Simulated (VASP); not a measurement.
Crystal: HfTaNO3.

```
Ta Hf O N
1.0
     3.52345    0.00000    0.00000
     0.00000    3.58959    0.00000
     0.00000    0.00000    5.29425
Ta Hf O N
1 1 3 1
Cartesian
  1.7617 1.7948 4.0272
  0.0000 0.0000 1.2604
  0.0000 1.7948 0.3135
  1.7617 0.0000 2.3208
  0.0000 1.7948 3.0421
  1.7617 0.0000 4.9188
```

The cell comes from a database or a generator and needn't be the stable form of this composition.

| Item | Value |
| --- | --- |
| Program | VASP 6.6.1 |
| Task | relaxation of cell and atoms |
| Functional | PBEsol |
| Potentials or basis | VASP PAW PBE potentials, release 64 (Ta_pv, Hf_pv, O, N) |
| Cutoff | 600 eV |
| k mesh | 8 × 8 × 4 |
| Occupations | gaussian, width 0.02 eV |
| Spin | no spin polarisation |

At the start: pressure -8.5 GPa; volume 11.16 Å³/atom.

Q: Where does the relaxation end?

A: Over 13 steps the energy falls by 12.0 meV/atom and the volume is 10.69 Å³/atom (-4.2 %); space group Pmm2 (No. 25, to 0.05 Å).

Step by step:
```tsv
step	energy change (eV)	largest force (eV/Å)	pressure (GPa)	volume (Å³)
1	0.0000	0.1324	-8.47	66.96
2	0.1278	0.8317	17.54	61.41
3	-0.0569	0.1910	-0.21	64.91
4	-0.0569	0.1954	-0.06	64.87
5	-0.0629	0.1904	0.00	64.70
6	-0.0668	0.2556	0.10	64.40
7	-0.0697	0.0989	0.01	64.33
8	-0.0702	0.1702	-0.05	64.27
9	-0.0712	0.1220	-0.04	64.23
10	-0.0718	0.0390	-0.03	64.17
11	-0.0720	0.0226	0.00	64.16
12	-0.0722	0.0443	0.13	64.12
13	-0.0723	0.0144	0.01	64.15
```

Final structure:
```yaml
crystal:
  lattice:
    - [3.49503, 0.00000, 0.00000]
    - [0.00000, 3.54478, 0.00000]
    - [0.00000, 0.00000, 5.17753]
  atoms:
    - { symbol: Ta, position: [0.50000, 0.50000, 0.76075] }
    - { symbol: Hf, position: [0.00000, 0.00000, 0.23999] }
    - { symbol: O, position: [0.00000, 0.50000, 0.05257] }
    - { symbol: O, position: [0.50000, 0.00000, 0.44497] }
    - { symbol: O, position: [0.00000, 0.50000, 0.56676] }
    - { symbol: N, position: [0.50000, 0.00000, 0.93495] }
```

Caveat: the PAW data sets were made with another functional, which shifts forces and pressure a little.

Cost: the PBEsol cell relaxation behind this (6 atoms in its input) took 4.9 min on 2 MPI ranks of AMD EPYC 9R45 (Zen 5). Command: `mpirun -np 2 vasp_std > vasp.out`. The host was shared with other jobs, which can slow a run.
